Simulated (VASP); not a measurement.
# SrNi2As2: input slips in a relaxation and what they do, part 3 of 3

Aim: see how common mistakes in a VASP relaxation show up, on SrNi2As2. The starting structure is a computed structure from the Materials Project. The first relaxation on each setting starts from this cell expanded by 3 % in volume.

VASP 6.6.1.

Results so far: reference 17.17 Å³ an atom; a smearing far too wide 18.73 Å³ an atom; a loose energy criterion for the relaxation 17.93 Å³ an atom; a k mesh far too coarse 17.07 Å³ an atom; a leftover external pressure of 100 kbar 15.66 Å³ an atom.

### Step 7. Relaxation with spin polarisation switched off

Level of this step: PBEsol, no spin polarisation; plane waves and PAW (Sr_sv, As, Ni) (VASP).

A slip made on purpose: spin polarisation switched off. Against step 2 the input has no ISPIN and no MAGMOM (also changed: NBANDS and LMAXMIX). This run starts from the cell of an earlier relaxation, which isn't shown; the restart sets up the plane waves anew.

Input file INCAR:

```
SYSTEM = SrNi2As2
PREC = Accurate
ENCUT = 450
EDIFF = 1E-06
NELM = 100
ISMEAR = 1
SIGMA = 0.15
LREAL = .FALSE.
ALGO = Normal
GGA = PS
NBANDS = 26
LASPH = .TRUE.
LORBIT = 11
LWAVE = .FALSE.
LCHARG = .FALSE.
KPAR = 16
IBRION = 2
NSW = 50
ISIF = 3
EDIFFG = -0.006
```

Input file POSCAR:

```
SrNi2As2
1.0
    0.0000000000     -4.1171797513      0.0000000000
   -4.1171797513      0.0000000000      0.0000000000
    2.0585898757     -2.0585898757     -5.0704744066
Sr As Ni
1 2 2
Direct
    0.0000000000      0.0000000000      0.0000000000
    0.3620052610      0.6379947390      0.2759894780
    0.6379947390      0.3620052610      0.7240105220
    0.2500000000      0.2500000000      0.5000000000
    0.7500000000      0.7500000000      0.5000000000
```

Input file KPOINTS:

```
Automatic mesh
0
Gamma
8 8 8
0 0 0
```

The projector-augmented-wave data sets are Sr_sv, As and Ni (PBE family, release 64).

Command:

```bash
> mpirun -np 16 vasp_std
```

The program printed:

```text
[... set-up lines as in an earlier step ...]
 entering main loop
       N       E                     dE             d eps       ncg     rms          rms(c)
DAV:   1     0.267925509337E+03    0.26793E+03   -0.16738E+04  3068   0.148E+03
DAV:   2    -0.810256833620E+01   -0.27603E+03   -0.26846E+03  3098   0.335E+02
DAV:   3    -0.296581191226E+02   -0.21556E+02   -0.21113E+02  3874   0.105E+02
DAV:   4    -0.305351053783E+02   -0.87699E+00   -0.87037E+00  5064   0.184E+01
[...]
DAV:  15    -0.278597591292E+02    0.70270E-05   -0.11820E-05  4652   0.199E-02    0.274E-02
DAV:  16    -0.278597547251E+02    0.44041E-05   -0.93535E-06  4530   0.397E-02    0.869E-03
DAV:  17    -0.278597545893E+02    0.13579E-06   -0.21751E-06  2428   0.887E-03
   1 F= -.27859755E+02 E0= -.27861047E+02  d E =-.278598E+02
[... from here on, the cycles between the ionic steps are left out ...]
   2 F= -.27859768E+02 E0= -.27861059E+02  d E =-.135913E-04
   3 F= -.27859532E+02 E0= -.27860817E+02  d E =0.222214E-03
   4 F= -.27859743E+02 E0= -.27861032E+02  d E =0.118905E-04
   5 F= -.27859759E+02 E0= -.27861049E+02  d E =-.462528E-05
   6 F= -.27859765E+02 E0= -.27861056E+02  d E =-.108678E-04
   7 F= -.27859767E+02 E0= -.27861057E+02  d E =-.123788E-04
   8 F= -.27859768E+02 E0= -.27861058E+02  d E =-.131239E-04
   9 F= -.27859768E+02 E0= -.27861059E+02  d E =-.134194E-04
  10 F= -.27859766E+02 E0= -.27861059E+02  d E =0.159573E-05
[...]
trial-energy change:    0.000002  1 .order   -0.000020   -0.000021   -0.000018
 step:   4.0242(harm=  6.7995)  dis= 0.00139  next Energy=   -27.859840 (dE=-0.721E-04)
 reached required accuracy - stopping structural energy minimisation
```

Run time: 59 s. Hardware: 16 MPI ranks of Intel Xeon 6975P-C (Granite Rapids), shared host; peak memory 4.7 GiB; 12 min of CPU time.

From OUTCAR (step 7):

```text
  Total        0.0298361      0.0298361      0.0270392      0.0000000      0.0000000     -0.0000000
  in kB        0.5563350      0.5563350      0.5041829      0.0000000      0.0000000     -0.0000000
  external PRESSURE =       0.5389510 kB  Pullay stress =       0.0000000 kB

 POSITION                                       TOTAL-FORCE (eV/Angst)
 -----------------------------------------------------------------------------------
     -0.00000     -0.00000     -0.00000         0.000000      0.000000      0.000000
     -2.05857     -2.05857     -1.39862         0.000000     -0.000000     -0.001079
      0.00000     -4.11715     -3.67039        -0.000000      0.000000      0.001079
      0.00000     -2.05857     -2.53451        -0.000000      0.000000     -0.000000
     -2.05857     -4.11715     -2.53451         0.000000     -0.000000      0.000000
 -----------------------------------------------------------------------------------
    total drift:                               -0.000000     -0.000000      0.000000

  FREE ENERGIE OF THE ION-ELECTRON SYSTEM (eV)
  ---------------------------------------------------
  free  energy   TOTEN  =       -27.8597664130 eV

  energy  without entropy=      -27.8636443145  energy(sigma->0) =      -27.86105905

[... 1 part as in an earlier step ...]

[... 3 further parts left out ...]
[key lines of the parts left out:]
E-fermi :   6.4663
```

With spin polarisation switched off the cell ends at 17.185 Å³ an atom, +0.08 % from the reference.

### Step 8. The runs compared

| run | volume (Å³/atom) | change (%) | pressure left (GPa) | core minutes |
| --- | --- | --- | --- | --- |
| reference | 17.171 | - | 0.04 | 122.0 |
| a smearing far too wide | 18.73 | 9.07 | 0.04 | 93.1 |
| a loose energy criterion for the relaxation | 17.931 | 4.42 | -0.12 | 13.3 |
| a k mesh far too coarse | 17.069 | -0.6 | -0.03 | 12.0 |
| a leftover external pressure of 100 kbar | 15.665 | -8.77 | 10.0 | 79.2 |
| spin polarisation switched off | 17.185 | 0.08 | 0.05 | 72.6 |

Core minutes are wall time times ranks, summed over the relaxations behind a row (those for a bulk modulus apart), on shared hosts.

### Step 9. What came out

```
volume of the reference                                                   : 17.17 Å³/atom
volume against the reference, a smearing far too wide                     : +9.07 %
volume against the reference, a loose energy criterion for the relaxation : +4.42 %
volume against the reference, a k mesh far too coarse                     : -0.60 %
volume against the reference, a leftover external pressure of 100 kbar    : -8.77 %
volume against the reference, spin polarisation switched off              : +0.08 %
```

In words: Finished, but with signs in the output that stand out against the reference: a smearing far too wide, with the volume changed by +9.1 %, a by -2.9 % and c by +15.7 % (signs: 1.0 GPa at the first ionic step (of the first relaxations, not shown; reference: -4.5 GPa) and a large entropy term in the energy); a loose energy criterion for the relaxation, with the volume changed by +4.4 %, a by -1.6 % and c by +7.8 % (signs: a stress of up to 0.8 GPa and forces of up to 0.26 eV/Å); a k mesh far too coarse, with the volume changed by -0.6 %, a by +4.1 % and c by -8.2 % (signs: a large entropy term in the energy and a total moment of 2.0 μB a cell against 0.0 μB); a leftover external pressure of 100 kbar, with the volume changed by -8.8 % (signs: the Pulay stress that OUTCAR prints, which here is the typed pressure). Little came of spin polarisation switched off in this material. The reference holds hardly any moment itself, so leaving spin out changes little against it; other magnetic starts weren't tried. The reference was restarted once and some of the runs with a slip weren't, so their cells may not have settled fully. Further runs on this material are not shown.

[Lines on the potential files, build, host, timing and source positions are cut from VASP's logs without a mark.]

[Logs are printed without paths, hosts, clocks, repeated set-up lines and the standing remarks that a program may print on its own settings, such as how far it seeks lower states.]

[Hosts, paths, dates, database ids (printed as entryN), source tags and the programs' standing remarks are cut or masked in the printed files.]
